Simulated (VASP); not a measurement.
## Relaxed cell of LaSi2Ir2: a test of cutoff and mesh

Aim: test the relaxed volume of LaSi2Ir2 against cutoff and mesh. The starting structure is a computed structure from the Materials Project. The first relaxation on each setting starts from this cell expanded by 3 % in volume.

Calculated with VASP 6.6.1; Kohn-Sham DFT with plane waves and PAW; PBEsol.

**1. The structure**

The structure is tetragonal, space group I4/mmm (No. 139). Conventional cell: a = 4.130 Å, b = 4.130 Å, c = 10.347 Å, α = 90.00°, β = 90.00°, γ = 90.00°. Ir has 4 Si at 2.41 Å and 4 Ir at 2.92 Å and 4 La at 3.31 Å nearest. La has 10 Si at 3.21 to 3.84 Å and 8 Ir at 3.31 Å nearest. Nearest to Si lie 4 Ir at 2.41 Å and 5 Si at 2.67 to 3.85 Å and 5 La at 3.21 to 3.84 Å. Farther neighbours are not listed.

**2. Reference relaxation**

This run starts from the cell of an earlier relaxation, which isn't shown; the restart sets up the plane waves anew.

The input, INCAR:

```
SYSTEM = LaSi2Ir2
PREC = Accurate
ENCUT = 450
EDIFF = 1E-06
NELM = 100
ISMEAR = 1
SIGMA = 0.15
LREAL = .FALSE.
ALGO = Normal
GGA = PS
NBANDS = 24
LASPH = .TRUE.
LORBIT = 11
LWAVE = .FALSE.
LCHARG = .FALSE.
KPAR = 8
IBRION = 2
NSW = 50
ISIF = 3
EDIFFG = -0.006
```

The input, POSCAR:

```
LaSi2Ir2
1.0
    0.0000000000     -4.1003947888      0.0000000000
   -4.1003947888      0.0000000000      0.0000000000
    2.0501973944     -2.0501973944     -5.1316792326
Ir La Si
2 1 2
Direct
    0.7500000000      0.7500000000      0.5000000000
    0.2500000000      0.2500000000      0.5000000000
    0.0000000000      0.0000000000      0.0000000000
    0.3734145332      0.6265854668      0.2531709336
    0.6265854668      0.3734145332      0.7468290664
```

The input, KPOINTS:

```
Automatic mesh
0
Gamma
8 8 8
0 0 0
```

PAW data sets: Ir, La and Si (PBE family, release 64).

Started as:

```bash
$ mpirun -np 8 vasp_std
```

What it wrote:

```text
[banner, memory and clock lines left out]
running    8 mpi-ranks, on    1 nodes
 distrk:  each k-point on    1 cores,    8 groups
 distr:  one band on    1 cores,    1 groups

 POSCAR found type information on POSCAR IrLaSi
 POSCAR found :  3 types and       5 ions
|                                                                             |
|           W    W    AA    RRRRR   N    N  II  N    N   GGGG   !!!           |
|           W    W   A  A   R    R  NN   N  II  NN   N  G    G  !!!           |
|           W    W  A    A  R    R  N N  N  II  N N  N  G       !!!           |
|           W WW W  AAAAAA  RRRRR   N  N N  II  N  N N  G  GGG   !            |
|           WW  WW  A    A  R   R   N   NN  II  N   NN  G    G                |
|           W    W  A    A  R    R  N    N  II  N    N   GGGG   !!!           |
|                                                                             |
|     For optimal performance we recommend to set                             |
|       NCORE = 2 up to number-of-cores-per-socket                            |
|     NCORE specifies how many cores store one orbital (NPAR=cpu/NCORE).      |
|     This setting can greatly improve the performance of VASP for DFT.       |
|     The default, NCORE=1 might be grossly inefficient on modern             |
|     multi-core architectures or massively parallel machines. Do your        |
|     Unfortunately you need to use the default for GW and RPA                |
|     calculations (for HF NCORE is supported but not extensively tested      |
|     yet).                                                                   |
|                                                                             |

|                                                                             |
|               ----> ADVICE to this user running VASP <----                  |
|                                                                             |
|     You enforced a specific xc type in the INCAR file but a different       |
|     [... a line on the potential file left out ...]
|     I HOPE YOU KNOW WHAT YOU ARE DOING!                                     |
|                                                                             |

 LDA part: xc-table for (Slater+PW92), standard interpolation
 POSCAR, INCAR and KPOINTS ok, starting setup
 FFT: planning ... GRIDC
 FFT: planning ... GRID_SOFT
 FFT: planning ... GRID
 WAVECAR not read
 entering main loop
       N       E                     dE             d eps       ncg     rms          rms(c)
DAV:   1     0.268146251365E+03    0.26815E+03   -0.13119E+04  2896   0.179E+03
DAV:   2     0.146254043311E+02   -0.25352E+03   -0.23660E+03  3288   0.343E+02
DAV:   3    -0.379895402116E+02   -0.52615E+02   -0.50957E+02  4504   0.138E+02
DAV:   4    -0.441281851879E+02   -0.61386E+01   -0.57400E+01  5024   0.482E+01
DAV:   5    -0.444626265720E+02   -0.33444E+00   -0.33275E+00  4232   0.107E+01    0.227E+01
DAV:   6    -0.425109209630E+02    0.19517E+01   -0.27996E+01  5176   0.415E+01    0.542E+00
DAV:   7    -0.419646700613E+02    0.54625E+00   -0.50620E+00  4616   0.204E+01    0.455E+00
DAV:   8    -0.418983374849E+02    0.66333E-01   -0.43486E-01  4528   0.451E+00    0.116E+00
DAV:   9    -0.418817862053E+02    0.16551E-01   -0.84484E-02  5024   0.273E+00    0.308E-01
DAV:  10    -0.418810510900E+02    0.73512E-03   -0.62826E-03  4264   0.592E-01    0.140E-01
DAV:  11    -0.418812580929E+02   -0.20700E-03   -0.11390E-03  5296   0.215E-01    0.628E-02
DAV:  12    -0.418813381888E+02   -0.80096E-04   -0.26205E-04  4696   0.856E-02    0.238E-02
DAV:  13    -0.418813580627E+02   -0.19874E-04   -0.83007E-05  5200   0.436E-02    0.151E-02
DAV:  14    -0.418813689560E+02   -0.10893E-04   -0.58423E-05  4496   0.379E-02    0.598E-03
DAV:  15    -0.418813697672E+02   -0.81118E-06   -0.70922E-06  4472   0.177E-02
   1 F= -.41881370E+02 E0= -.41881047E+02  d E =-.418814E+02
 curvature:   0.00 expect dE= 0.000E+00 dE for cont linesearch  0.000E+00
 trial: gam= 0.00000 g(F)=  0.545E-06 g(S)=  0.388E-05 ort = 0.000E+00 (trialstep = 0.100E+01)
 search vector abs. value=  0.442E-05
 reached required accuracy - stopping structural energy minimisation
```

Wall time 17 s (8 MPI ranks of Intel Xeon Platinum 8488C (Sapphire Rapids), shared host); peak memory 2.2 GiB; 2.1 min of CPU time.

Lines that name or quote the potential files are left out of all logs, and their timing lines are given in words.

OUTCAR, selected parts (step 2):

```text
ion  position               nearest neighbor table
   1  0.750  0.750  0.500-   4 2.41   5 2.41   4 2.41   5 2.41   2 2.90   2 2.90   2 2.90   2 2.90
                             3 3.28   3 3.28   3 3.28   3 3.28
   2  0.250  0.250  0.500-   4 2.41   5 2.41   4 2.41   5 2.41   1 2.90   1 2.90   1 2.90   1 2.90
                             3 3.28   3 3.28   3 3.28   3 3.28
   3  0.000  0.000  0.000-   5 3.18   5 3.18   4 3.18   4 3.18   5 3.18   5 3.18   4 3.18   4 3.18
                             1 3.28   1 3.28   2 3.28   1 3.28   2 3.28   2 3.28   2 3.28   1 3.28
   4  0.373  0.627  0.253-   2 2.41   1 2.41   2 2.41   1 2.41   5 2.60   3 3.18   3 3.18   3 3.18
                             3 3.18
   5  0.627  0.373  0.747-   2 2.41   1 2.41   2 2.41   1 2.41   4 2.60   3 3.18   3 3.18   3 3.18
                             3 3.18

  LATTYP: Found a body centered tetragonal cell.
 ALAT       =     4.1003947888
 C/A-ratio  =     2.5030171468

 Subroutine GETGRP returns: Found 16 space group operations
 (whereof 16 operations were pure point group operations)

The static configuration has the point symmetry D_4h.

 Found     59 irreducible k-points:

   k-points           NKPTS =     59   k-points in BZ     NKDIM =     59   number of bands    NBANDS=     24

   dimension x,y,z NGX =    28 NGY =   28 NGZ =   42
   dimension x,y,z NGXF=    56 NGYF=   56 NGZF=   84

   ENCUT  =  450.0 eV  33.07 Ry    5.75 a.u.   7.09  7.09 10.19*2*pi/ulx,y,z

   NELECT =      37.0000    total number of electrons

 k-points in reciprocal lattice and weights: Automatic mesh
   0.00000000  0.00000000  0.00000000       0.002
   0.12500000  0.00000000  0.00000000       0.016
   0.25000000  0.00000000  0.00000000       0.016
   0.37500000  0.00000000  0.00000000       0.016
   0.50000000  0.00000000  0.00000000       0.008
   0.12500000  0.12500000  0.00000000       0.008
   0.25000000  0.12500000  0.00000000       0.031
   0.37500000  0.12500000  0.00000000       0.031
   0.50000000  0.12500000  0.00000000       0.031
[...]
-0.12500000  0.12500000  0.37500000       0.008
   0.00000000  0.00000000  0.50000000       0.002

 average (electrostatic) potential at core
       1 -48.5466       2 -48.5466       3 -93.4203       4 -79.3269       5 -79.3269

 E-fermi :   9.8814

 k-point     1 :       0.0000    0.0000    0.0000
  band No.  band energies     occupation
    ...
     15       7.8258      2.00000
     16       8.6500      2.00000
     17       8.6500      2.00000
     18       8.6839      2.00000
     19       9.1014      2.00000
     20      10.4017     -0.00001
     21      11.4483     -0.00000
     22      11.4483     -0.00000
     23      12.5686     -0.00000
     24      12.5793     -0.00000

 k-point     2 :       0.1250    0.0000    0.0000
  band No.  band energies     occupation
    ...
     15       7.9629      2.00000
     16       8.4004      2.00000
     17       8.4903      2.00000
     18       8.5665      2.00000
     19       9.2169      2.00000
     20      10.5642     -0.00000
     21      11.1414     -0.00000
     22      11.4055     -0.00000
     23      12.5909     -0.00000
     24      12.6156     -0.00000

 k-point     3 :       0.2500    0.0000    0.0000
  band No.  band energies     occupation
    ...
     15       7.8213      2.00000
     16       7.9016      2.00000
     17       7.9517      2.00000
     18       8.4752      2.00000
     19       9.5685      2.01197
     20      10.3608     -0.00006
     21      11.3006     -0.00000
     22      11.5541     -0.00000
     23      12.6587     -0.00000
     24      12.6959     -0.00000

  Total        0.0012649      0.0012649     -0.0199707      0.0000000      0.0000000     -0.0000000
  in kB        0.0234887      0.0234887     -0.3708458      0.0000000      0.0000000     -0.0000000
  external PRESSURE =      -0.1079561 kB  Pullay stress =       0.0000000 kB

  energy-cutoff  :      450.00
  volume of cell :       86.28
      direct lattice vectors                 reciprocal lattice vectors
     0.000000000 -4.100394789  0.000000000     0.000000000 -0.243878956  0.097433993
    -4.100394789  0.000000000  0.000000000    -0.243878956  0.000000000 -0.097433993
     2.050197394 -2.050197394 -5.131679233     0.000000000  0.000000000 -0.194867987

 POSITION                                       TOTAL-FORCE (eV/Angst)
 -----------------------------------------------------------------------------------
     -2.05020     -4.10039     -2.56584         0.000000      0.000000      0.000000
      0.00000     -2.05020     -2.56584        -0.000000      0.000000      0.000000
      0.00000      0.00000      0.00000         0.000000     -0.000000      0.000000
     -2.05020     -2.05020     -1.29919        -0.000000      0.000000     -0.002377
      0.00000     -4.10039     -3.83249         0.000000     -0.000000      0.002377
 -----------------------------------------------------------------------------------
    total drift:                                0.000000     -0.000000     -0.000000

  FREE ENERGIE OF THE ION-ELECTRON SYSTEM (eV)
  ---------------------------------------------------
  free  energy   TOTEN  =       -41.8813697672 eV

  energy  without entropy=      -41.8804023686  energy(sigma->0) =      -41.88104730

 reached required accuracy - stopping structural energy minimisation

 total charge
# of ion       s       p       d       f       tot
--------------------------------------------------
    1        0.667   0.707   7.171   0.000   8.544
    2        0.667   0.707   7.171   0.000   8.544
    3        2.039   5.647   0.777   0.153   8.616
    4        0.742   0.900   0.000   0.000   1.641
    5        0.742   0.900   0.000   0.000   1.641
--------------------------------------------------
tot          4.855   8.861  15.118   0.153  28.987

[... 3 further parts left out ...]
```

CONTCAR:

```
LaSi2Ir2
   1.00000000000000
     0.0000000000000000   -4.1003947888000001    0.0000000000000000
    -4.1003947888000001    0.0000000000000000    0.0000000000000000
     2.0501973944000000   -2.0501973944000000   -5.1316792325999998
  Ir              La              Si
     2     1     2
Direct
     0.7500000000000000    0.7500000000000000    0.5000000000000000
     0.2500000000000000    0.2500000000000000    0.5000000000000000
     0.0000000000000000    0.0000000000000000    0.0000000000000000
     0.3734145331999983    0.6265854668000017    0.2531709336000034
     0.6265854668000017    0.3734145331999983    0.7468290663999966
```

This run has no spin polarisation. Its electron count is odd, so without a moment it is a metal by construction. The PAW data sets were made with PBE, which is usual practice but a small mismatch for other functionals. The run keeps the 16 symmetry operations of its start, so it cannot find a distortion of lower symmetry.

The reference relaxation ends at 17.256 Å³ an atom.

**3. Relaxation with a cutoff of 250 eV**

Against step 2 the input has ENCUT = 250. This run starts from the cell of an earlier relaxation, which isn't shown; the restart sets up the plane waves anew.

Changes to INCAR since step 2:

```diff
@@ -2,3 +2,3 @@
 PREC = Accurate
-ENCUT = 450
+ENCUT = 250
 EDIFF = 1E-06
```

The input, POSCAR:

```
LaSi2Ir2
1.0
    0.0000000000     -4.0982082269      0.0000000000
   -4.0982082269      0.0000000000      0.0000000000
    2.0491041135     -2.0491041135     -5.1273743512
Ir La Si
2 1 2
Direct
    0.7500000000      0.7500000000      0.5000000000
    0.2500000000      0.2500000000      0.5000000000
    0.0000000000      0.0000000000      0.0000000000
    0.3735650021      0.6264349979      0.2528699958
    0.6264349979      0.3735650021      0.7471300042
```

KPOINTS is that of step 2.

Started as:

```bash
$ mpirun -np 8 vasp_std
```

What it wrote:

```text
[banner, memory and clock lines left out]
running    8 mpi-ranks, on    1 nodes
[...]
[... a notice as in an earlier step ...]

 [... a notice as in an earlier step ...]

 LDA part: xc-table for (Slater+PW92), standard interpolation
 POSCAR, INCAR and KPOINTS ok, starting setup
[...]
entering main loop
       N       E                     dE             d eps       ncg     rms          rms(c)
DAV:   1     0.203703683480E+03    0.20370E+03   -0.90314E+03  2856   0.104E+03
DAV:   2    -0.124357172815E+01   -0.20495E+03   -0.19543E+03  3216   0.280E+02
DAV:   3    -0.402935619482E+02   -0.39050E+02   -0.37996E+02  4624   0.102E+02
DAV:   4    -0.442669890539E+02   -0.39734E+01   -0.37575E+01  4928   0.358E+01
[...]
DAV:  11    -0.418605859267E+02   -0.43958E-04   -0.63544E-04  5256   0.184E-01    0.507E-02
DAV:  12    -0.418605954379E+02   -0.95112E-05   -0.53407E-05  4624   0.515E-02    0.103E-02
DAV:  13    -0.418605949335E+02    0.50441E-06   -0.89327E-06  4744   0.184E-02
[...]
DAV:   2    -0.418606036581E+02    0.11643E-03   -0.59912E-04  4232   0.266E-01    0.215E-02
DAV:   3    -0.418605882428E+02    0.15415E-04   -0.65830E-05  4576   0.823E-02    0.117E-02
DAV:   4    -0.418605843676E+02    0.38752E-05   -0.17301E-05  4880   0.301E-02    0.337E-03
DAV:   5    -0.418605838904E+02    0.47712E-06   -0.15392E-06  2952   0.116E-02
   2 F= -.41860584E+02 E0= -.41860261E+02  d E =0.110431E-04
 trial-energy change:    0.000011  1 .order    0.000010   -0.000023    0.000042
 step:   0.3531(harm=  0.3531)  dis= 0.00002  next Energy=   -41.860599 (dE=-0.410E-05)
[...]
N       E                     dE             d eps       ncg     rms          rms(c)
DAV:   1    -0.418606530542E+02   -0.68687E-04   -0.16710E-03  4224   0.416E-01    0.593E-02
DAV:   2    -0.418606048161E+02    0.48238E-04   -0.25234E-04  4216   0.173E-01    0.142E-02
DAV:   3    -0.418605989883E+02    0.58279E-05   -0.28717E-05  4672   0.543E-02    0.777E-03
DAV:   4    -0.418605978710E+02    0.11173E-05   -0.65115E-06  3920   0.199E-02    0.191E-03
DAV:   5    -0.418605981123E+02   -0.24133E-06   -0.62806E-07  2760   0.890E-03
   3 F= -.41860598E+02 E0= -.41860278E+02  d E =-.317880E-05
[...]
reached required accuracy - stopping structural energy minimisation
```

The job ended after 13 s (8 MPI ranks; peak memory 1.5 GiB).

Parts of OUTCAR (step 3):

```text
  Total       -0.0003336     -0.0003336     -0.0072507      0.0000000     -0.0000000      0.0000000
  in kB       -0.0062051     -0.0062051     -0.1348608      0.0000000     -0.0000000      0.0000000
  external PRESSURE =      -0.0490904 kB  Pullay stress =       0.0000000 kB

 POSITION                                       TOTAL-FORCE (eV/Angst)
 -----------------------------------------------------------------------------------
     -2.04933     -4.09866     -2.56383        -0.000000     -0.000000     -0.000000
      0.00000     -2.04933     -2.56383         0.000000     -0.000000      0.000000
      2.04933     -2.04933     -5.12765         0.000000      0.000000      0.000000
     -2.04933     -2.04933     -1.29665         0.000000     -0.000000     -0.003466
      0.00000     -4.09866     -3.83101        -0.000000      0.000000      0.003466
 -----------------------------------------------------------------------------------
    total drift:                               -0.000000     -0.000000      0.000000

  FREE ENERGIE OF THE ION-ELECTRON SYSTEM (eV)
  ---------------------------------------------------
  free  energy   TOTEN  =       -41.8605981123 eV

  energy  without entropy=      -41.8596389931  energy(sigma->0) =      -41.86027841

[... 2 parts as in an earlier step ...]

[... 2 further parts left out ...]
[key lines of the parts left out:]
E-fermi :   9.9075
```

With a cutoff of 250 eV the cell ends at 17.228 Å³ an atom, -0.16 % from the reference.

**4. Relaxation with a 4×4×4 mesh**

Against step 2 the input has a 4×4×4 mesh. This run starts from the cell of an earlier relaxation, which isn't shown; the restart sets up the plane waves anew.

Changes to INCAR since step 3:

```diff
@@ -2,3 +2,3 @@
 PREC = Accurate
-ENCUT = 250
+ENCUT = 450
 EDIFF = 1E-06
```

The input, POSCAR:

```
LaSi2Ir2
1.0
    0.0000000000     -4.0915539196      0.0000000000
   -4.0915539196      0.0000000000      0.0000000000
    2.0457769598     -2.0457769598     -5.1785376572
Ir La Si
2 1 2
Direct
    0.7500000000      0.7500000000      0.5000000000
    0.2500000000      0.2500000000      0.5000000000
    0.0000000000      0.0000000000      0.0000000000
    0.3726134561      0.6273865439      0.2547730879
    0.6273865439      0.3726134561      0.7452269121
```

The input, KPOINTS:

```
Automatic mesh
0
Gamma
4 4 4
0 0 0
```

Started as:

```bash
$ mpirun -np 8 vasp_std
```

What it wrote:

```text
[... set-up lines as in an earlier step ...]
 entering main loop
       N       E                     dE             d eps       ncg     rms          rms(c)
DAV:   1     0.257573834690E+03    0.25757E+03   -0.13247E+04   656   0.178E+03
DAV:   2     0.134772084679E+02   -0.24410E+03   -0.22816E+03   728   0.340E+02
DAV:   3    -0.380514780522E+02   -0.51529E+02   -0.49815E+02  1008   0.137E+02
DAV:   4    -0.440343566713E+02   -0.59829E+01   -0.56819E+01  1128   0.456E+01
[...]
DAV:  14    -0.417963237693E+02   -0.13075E-04   -0.67656E-05  1000   0.377E-02    0.886E-03
DAV:  15    -0.417963250759E+02   -0.13066E-05   -0.11686E-05  1080   0.229E-02    0.320E-03
DAV:  16    -0.417963252438E+02   -0.16783E-06   -0.58643E-06   880   0.134E-02
   1 F= -.41796325E+02 E0= -.41795954E+02  d E =-.417963E+02
[...]
reached required accuracy - stopping structural energy minimisation
```

Run time: 7.8 s. Hardware: 8 MPI ranks; peak memory 1.6 GiB; 58 s of CPU time.

OUTCAR, selected parts (step 4):

```text
  Total        0.0044255      0.0044255     -0.0102892      0.0000000      0.0000000      0.0000000
  in kB        0.0817875      0.0817875     -0.1901557      0.0000000      0.0000000      0.0000000
  external PRESSURE =      -0.0088602 kB  Pullay stress =       0.0000000 kB

 POSITION                                       TOTAL-FORCE (eV/Angst)
 -----------------------------------------------------------------------------------
     -2.04578     -4.09155     -2.58927        -0.000000     -0.000000      0.000000
      0.00000     -2.04578     -2.58927         0.000000      0.000000     -0.000000
      0.00000      0.00000      0.00000         0.000000      0.000000      0.000000
     -2.04578     -2.04578     -1.31935         0.000000     -0.000000      0.000972
     -0.00000     -4.09155     -3.85919        -0.000000      0.000000     -0.000972
 -----------------------------------------------------------------------------------
    total drift:                                0.000000     -0.000000     -0.000000

  FREE ENERGIE OF THE ION-ELECTRON SYSTEM (eV)
  ---------------------------------------------------
  free  energy   TOTEN  =       -41.7963252438 eV

  energy  without entropy=      -41.7952103607  energy(sigma->0) =      -41.79595362

[... 1 part as in an earlier step ...]

[... 3 further parts left out ...]
[key lines of the parts left out:]
E-fermi :   9.7451
```

With a 4×4×4 mesh the cell ends at 17.339 Å³ an atom, +0.48 % from the reference, a by -0.2 % and c by +0.9 %.

(Part 1 of 2 ends here.)

[Lines on the potential files, build, host, timing and source positions are cut from VASP's logs without a mark.]

[Logs are printed without paths, hosts, clocks, repeated set-up lines and the standing remarks that a program may print on its own settings, such as how far it seeks lower states.]

[Hosts, paths, dates, database ids (printed as entryN), source tags and the programs' standing remarks are cut or masked in the printed files.]
